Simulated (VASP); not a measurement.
# ZnP8 in VASP: single point with PBE+D3(BJ)

Aim: the single point of ZnP8 with PBE+D3(BJ).

Program: VASP 6.6.1. These are calculated values, not measurements. Logs are shortened: lines on timing, memory, paths and dates and some standing lists are left out, and cuts for length are marked.

### Step 1. The cell of the first run

The cell holds a slab with vacuum, 9 atoms: a = 3.323 Å, b = 4.167 Å, c = 26.264 Å, α = 90.00°, β = 90.00°, γ = 90.00°.

### Step 2. Single point, PBE+D3(BJ)

The input, INCAR:

```
SYSTEM = ZnP8
PREC     = Accurate       ! precision mode
ENCUT    = 520            ! plane-wave cutoff, eV
EDIFF    = 1E-6           ! SCF threshold, eV
ISMEAR   = 0              ! smearing method
SIGMA    = 0.1            ! smearing width, eV
LREAL    = .FALSE.        ! projectors in reciprocal space
LASPH    = .TRUE.         ! aspherical terms in the spheres
NELM     = 80             ! most SCF steps
ALGO     = Normal         ! electronic algorithm
ISIF     = 2              ! what is computed and relaxed
LWAVE    = .FALSE.        ! write WAVECAR
LCHARG   = .FALSE.        ! write CHGCAR
LDIPOL   = .TRUE.       
IDIPOL   = 3            
DIPOL    = 0.5 0.5 0.487
GGA      = PE             ! functional
IVDW     = 12             ! dispersion correction
NBANDS   = 36             ! bands
```

The input, KPOINTS:

```
Automatic mesh
0
G
  9 7 1
  0 0 0
```

The input, POSCAR:

```
ZnP8
1.0
    3.3225243309      0.0000000000      0.0000000000
    0.0000000000      4.1668622004      0.0000000000
    0.0000000000      0.0000000000     26.2641153283
P Zn
8 1
Direct
    0.5000000000      0.9280971962      0.3236354964
    0.0000000000      0.5719028038      0.3236354964
    0.5000000000      0.0719028038      0.4061950989
    0.0000000000      0.4280971962      0.4061950989
    0.0000000000      0.9278178076      0.5173263509
    0.5000000000      0.5721821924      0.5173263509
    0.0000000000      0.0732359302      0.5997013578
    0.5000000000      0.4267640698      0.5997013578
    0.5000000000      0.8232359302      0.6875614003
```

Potentials or basis: VASP PAW PBE potentials, release 64 (P, Zn).

On the command line:

```sh
> cat potpaw_PBE.64/P/POTCAR potpaw_PBE.64/Zn/POTCAR > POTCAR
> mpirun -np 1 vasp_std > vasp.out
```

OUTCAR:

```text
SYSTEM = ZnP8
   PREC = Accurate
   ENCUT = 520
   EDIFF = 1E-6
   ISMEAR = 0
   LREAL = .FALSE.
   LASPH = .TRUE.
   NELM = 80
   ISIF = 2
   GGA = PE
   IVDW = 12
 IVDW          = 12

 ion  position               nearest neighbor table
   1  0.500  0.928  0.324-   2 2.23   2 2.23   3 2.25
   2  0.000  0.572  0.324-   1 2.23   1 2.23   4 2.25
   3  0.500  0.072  0.406-   4 2.23   4 2.23   1 2.25
   4  0.000  0.428  0.406-   3 2.23   3 2.23   2 2.25
   5  0.000  0.928  0.517-   6 2.23   6 2.23   7 2.25
   6  0.500  0.572  0.517-   5 2.23   5 2.23   8 2.25
   7  0.000  0.073  0.600-   8 2.22   8 2.22   5 2.25
   8  0.500  0.427  0.600-   7 2.22   7 2.22   6 2.25   9 2.84
   9  0.500  0.823  0.688-   8 2.84

  LATTYP: Found a simple orthorhombic cell.
 ALAT       =     3.3225243309
 B/A-ratio  =     1.2541254135
 C/A-ratio  =     7.9048677188

  Lattice vectors:

 A1 = (   3.3225243309,   0.0000000000,   0.0000000000)
 A2 = (   0.0000000000,   4.1668622004,   0.0000000000)
 A3 = (   0.0000000000,   0.0000000000,  26.2641153283)

Analysis of symmetry for initial positions (statically):
=====================================================================
 Subroutine PRICEL returns:
 Original cell was already a primitive cell.

 Routine SETGRP: Setting up the symmetry group for a
 simple orthorhombic supercell.

 Subroutine GETGRP returns: Found  2 space group operations
 (whereof  2 operations were pure point group operations)
 out of a pool of  8 trial point group operations.

The static configuration has the point symmetry C_1h.

Analysis of symmetry for dynamics (positions and initial velocities):
=====================================================================
 Subroutine PRICEL returns:
 Original cell was already a primitive cell.

 Routine SETGRP: Setting up the symmetry group for a
 simple orthorhombic supercell.

 Subroutine GETGRP returns: Found  2 space group operations
 (whereof  2 operations were pure point group operations)
 out of a pool of  8 trial point group operations.

The dynamic configuration has the point symmetry C_1h.

 Subroutine INISYM returns: Found  2 space group operations
 (whereof  2 operations are pure point group operations),
 and found     1 'primitive' translations

----------------------------------------------------------------------------------------

                                     Primitive cell

  volume of cell :     363.6136

  direct lattice vectors                    reciprocal lattice vectors
     3.322524331  0.000000000  0.000000000     0.300975975  0.000000000  0.000000000
     0.000000000  4.166862200  0.000000000     0.000000000  0.239988738  0.000000000
     0.000000000  0.000000000 26.264115328     0.000000000  0.000000000  0.038074764

  length of vectors
     3.322524331  4.166862200 26.264115328     0.300975975  0.239988738  0.038074764

  position of ions in fractional coordinates (direct lattice)
     0.500000000  0.928097196  0.323635496
     0.000000000  0.571902804  0.323635496
     0.500000000  0.071902804  0.406195099
     0.000000000  0.428097196  0.406195099
     0.000000000  0.927817808  0.517326351
     0.500000000  0.572182192  0.517326351
     0.000000000  0.073235930  0.599701358
     0.500000000  0.426764070  0.599701358
     0.500000000  0.823235930  0.687561400

  ion indices of the primitive-cell ions
   primitive index   ion index
                 1           1
                 2           2
                 3           3
                 4           4
                 5           5
                 6           6
                 7           7
                 8           8
                 9           9

----------------------------------------------------------------------------------------

 KPOINTS: Automatic mesh

Automatic generation of k-mesh.
 Grid dimensions read from file:
 generate k-points for:    9    7    1

 Generating k-lattice:

  Cartesian coordinates                     Fractional coordinates (reciprocal lattice)
     0.033441775  0.000000000  0.000000000     0.111111111  0.000000000  0.000000000
     0.000000000  0.034284105  0.000000000     0.000000000  0.142857143  0.000000000
     0.000000000  0.000000000  0.038074764     0.000000000  0.000000000  1.000000000

  Length of vectors
     0.033441775  0.034284105  0.038074764

  Shift w.r.t. Gamma in fractional coordinates (k-lattice)
     0.000000000  0.000000000  0.000000000

 Subroutine IBZKPT returns following result:
 ===========================================

 Found     20 irreducible k-points:

 Following reciprocal coordinates:
            Coordinates               Weight
  0.000000  0.000000  0.000000      1.000000
  0.111111  0.000000  0.000000      2.000000
  0.222222  0.000000  0.000000      2.000000
  0.333333  0.000000  0.000000      2.000000
  0.444444  0.000000  0.000000      2.000000
  0.000000  0.142857  0.000000      2.000000
[... 12 lines left out ...]
  0.333333  0.428571  0.000000      4.000000
  0.444444  0.428571  0.000000      4.000000
   k-points           NKPTS =     20   k-points in BZ     NKDIM =     20   number of bands    NBANDS=     36
   number of dos      NEDOS =    301   number of ions     NIONS =      9
   total plane-waves  NPLWV = 175616
   dimension x,y,z NGX =    28 NGY =   32 NGZ =  196
   dimension x,y,z NGXF=    56 NGYF=   64 NGZF=  392
   ions per type =               8   1
   NGX,Y,Z   is equivalent  to a cutoff of  14.01, 12.77, 12.41 a.u.
   NGXF,Y,Z  is equivalent  to a cutoff of  28.02, 25.53, 24.81 a.u.
 SYSTEM =  ZnP8
   PREC   = accura    normal or accurate (medium, high low for compatibility)
   ISTART =      0    job   : 0-new  1-cont  2-samecut
   ICHARG =      2    charge: 1-file 2-atom 10-const
   ISPIN  =      1    spin polarized calculation?
   LNONCOLLINEAR =      F non collinear calculations
   LSORBIT =      F    spin-orbit coupling
   LASPH  =      T    aspherical Exc in radial PAW
   ENCUT  =  520.0 eV  38.22 Ry    6.18 a.u.   6.18  7.75 48.83*2*pi/ulx,y,z
   NELM   =     80;   NELMIN=  2; NELMDL= -5     # of ELM steps
   EDIFF  = 0.1E-05   stopping-criterion for ELM
   LREAL  =      F    real-space projection
[... 7 lines left out ...]
   TEBEG  =    0.0;   TEEND  =   0.0 temperature during run
   PSTRESS=    0.0 pullay stress
   NELECT =      52.0000    total number of electrons
   NUPDOWN=      -1.0000    fix difference up-down
   EMIN   =  10.00;   EMAX   =-10.00  energy-range for DOS
   EFERMI =   0.00;   METHOD = LEGACY
   ISMEAR =     0;   SIGMA  =   0.10  broadening in eV -4-tet -1-fermi 0-gaus
   EFERMI_NEDOS =   21; number of points for ismear=-14 and -15
   IALGO  =     38    algorithm
   IMIX   =      4    mixing-type and parameters
     AMIX     =   0.40;   BMIX     =  1.00
     AMIX_MAG =   1.60;   BMIX_MAG =  1.00
  volume/ion in A,a.u.               =      40.40       272.64
  Fermi-wavevector in a.u.,A,eV,Ry     =   0.856109  1.617812  9.972026  0.732923
  Thomas-Fermi vector in A             =   1.972961
   LORBIT       =      0    0 simple, 1 ext, 2 COOP (PROOUT), +10 PAW based schemes
   GGA     = PE    functional components
   LHFCALC =     F    Hartree Fock is set to
   AEXX    =    0.0000 exact exchange contribution
   IVDW    =    12    specifies the selected vdW correction
   LEPSILON=     F    determine dielectric tensor
   LRPA    =     F    only Hartree local field effects (RPA)
 non-spin polarized calculation
 Gauss-broadening in eV      SIGMA  =   0.10
  energy-cutoff  :      520.00
  volume of cell :      363.61
 maximum number of plane-waves:      9856
 NGX is ok and might be reduce to    28
   NGX = 13   NGY = 15   NGZ = 97

 dipolmoment           0.000000      0.000000     -0.000163 electrons x Angstroem

 number of electron      51.9999986 magnetization

 dipolmoment           0.000000      0.000000      0.006834 electrons x Angstroem

 Free energy of the ion-electron system (eV)
  ---------------------------------------------------
  ext. energy  EPLUGINS =         0.00000000
  ---------------------------------------------------
  free energy    TOTEN  =       -43.00546942 eV

  energy without entropy =      -43.00071452  energy(sigma->0) =      -43.00309197

 E-fermi :   0.5370     XC(G=0):  -5.1245

 val. band max:        0.4650280860   @ k =   0.4444   0.4286   0.0000
 cond. band min:       0.5859069274   @ k =   0.3333   0.0000   0.0000
 fundamental gap:      0.1208788414
 Fermi energy:         0.5370038671

 k-point     1 :       0.0000    0.0000    0.0000
  band No.  band energies     occupation
      1     -15.6075      2.00000
      2     -15.2408      2.00000
      3     -12.9871      2.00000
      4     -12.4066      2.00000
      5      -8.8042      2.00000
      6      -8.4896      2.00000
[... 28 lines left out ...]
     35       3.8758      0.00000
     36       4.4006      0.00000

 k-point     2 :       0.1111    0.0000    0.0000
  band No.  band energies     occupation
      1     -15.4603      2.00000
      2     -15.0942      2.00000
      3     -12.8352      2.00000
      4     -12.2556      2.00000
      5      -8.9763      2.00000
      6      -8.6693      2.00000
[... 28 lines left out ...]
     35       3.9025      0.00000
     36       4.5711      0.00000
[... 661 lines left out ...]
     35       4.6768      0.00000
     36       4.7600      0.00000

 k-point    20 :       0.4444    0.4286    0.0000
  band No.  band energies     occupation
      1     -12.4819      2.00000
      2     -12.1573      2.00000
      3     -12.1007      2.00000
      4     -11.7934      2.00000
      5     -10.1014      2.00000
      6      -9.7404      2.00000
[... 28 lines left out ...]
     35       4.8575      0.00000
     36       5.1084      0.00000

------------------------ aborting loop because EDIFF is reached ----------------------------------------

 vacuum level on the upper side and lower side of the slab       (xc-potential included)        -0.196        -0.323

 Edisp (eV)   -2.95435

 E8    (eV) :    -1.1620

  FORCE on cell =-STRESS in cart. coord.  units (eV):
  Direction    XX          YY          ZZ          XY          YZ          ZX
  --------------------------------------------------------------------------------------
  -------------------------------------------------------------------------------------
  Total      -0.89066     0.58432     0.44418     0.00000    -0.14054     0.00000
  in kB      -3.92448     2.57469     1.95717     0.00000    -0.61926     0.00000
  external pressure =        0.20 kB  Pullay stress =        0.00 kB

 VOLUME and BASIS-vectors are now :
 -----------------------------------------------------------------------------
  energy-cutoff  :      520.00
  volume of cell :      363.61
      direct lattice vectors                 reciprocal lattice vectors
     3.322524331  0.000000000  0.000000000     0.300975975  0.000000000  0.000000000
     0.000000000  4.166862200  0.000000000     0.000000000  0.239988738  0.000000000
     0.000000000  0.000000000 26.264115328     0.000000000  0.000000000  0.038074764

 POSITION                                       TOTAL-FORCE (eV/Angst)
 -----------------------------------------------------------------------------------
      1.66126      3.86725      8.50000         0.000000     -0.107706      0.089009
      0.00000      2.38304      8.50000         0.000000      0.111108      0.100079
      1.66126      0.29961     10.66835         0.000000      0.011898     -0.113644
      0.00000      1.78382     10.66835         0.000000     -0.008757     -0.107224
      0.00000      3.86609     13.58712         0.000000     -0.071402     -0.166831
      1.66126      2.38420     13.58712         0.000000      0.155082     -0.142315
      0.00000      0.30516     15.75063         0.000000     -0.331894      0.210667
      1.66126      1.77827     15.75063         0.000000      0.210175      0.107982
      1.66126      3.43031     18.05819         0.000000      0.031495      0.022277
 -----------------------------------------------------------------------------------
    total drift:                                0.000000     -0.001630      0.000420

  FREE ENERGIE OF THE ION-ELECTRON SYSTEM (eV)
  ---------------------------------------------------
  free  energy   TOTEN  =       -45.9598175457 eV

  energy  without entropy=      -45.9550626491  energy(sigma->0) =      -45.95744010

 vacuum level on the upper side and lower side of the slab         4.764         4.635
```

Wall time 8.7 min (1 thread of Intel Xeon Platinum 8259CL at 2.50GHz (Skylake/Cascade Lake), shared host); peak memory 0.56 GiB.

Results:

- Free energy: -45.9598 eV
- Largest force: 0.393 eV/Å
- Band gap on the k mesh: 0.12 eV (least direct gap 0.13 eV)
- Dispersion energy per atom: -0.328 eV

Forces on the atoms (eV/Å):
```
P    0.000 -0.108  0.089
P    0.000  0.111  0.100
P    0.000  0.012 -0.114
P    0.000 -0.009 -0.107
P    0.000 -0.071 -0.167
P    0.000  0.155 -0.142
P    0.000 -0.332  0.211
P    0.000  0.210  0.108
Zn   0.000  0.031  0.022
```

Caveat: semilocal functionals underestimate gaps, and a narrow one can read as zero.
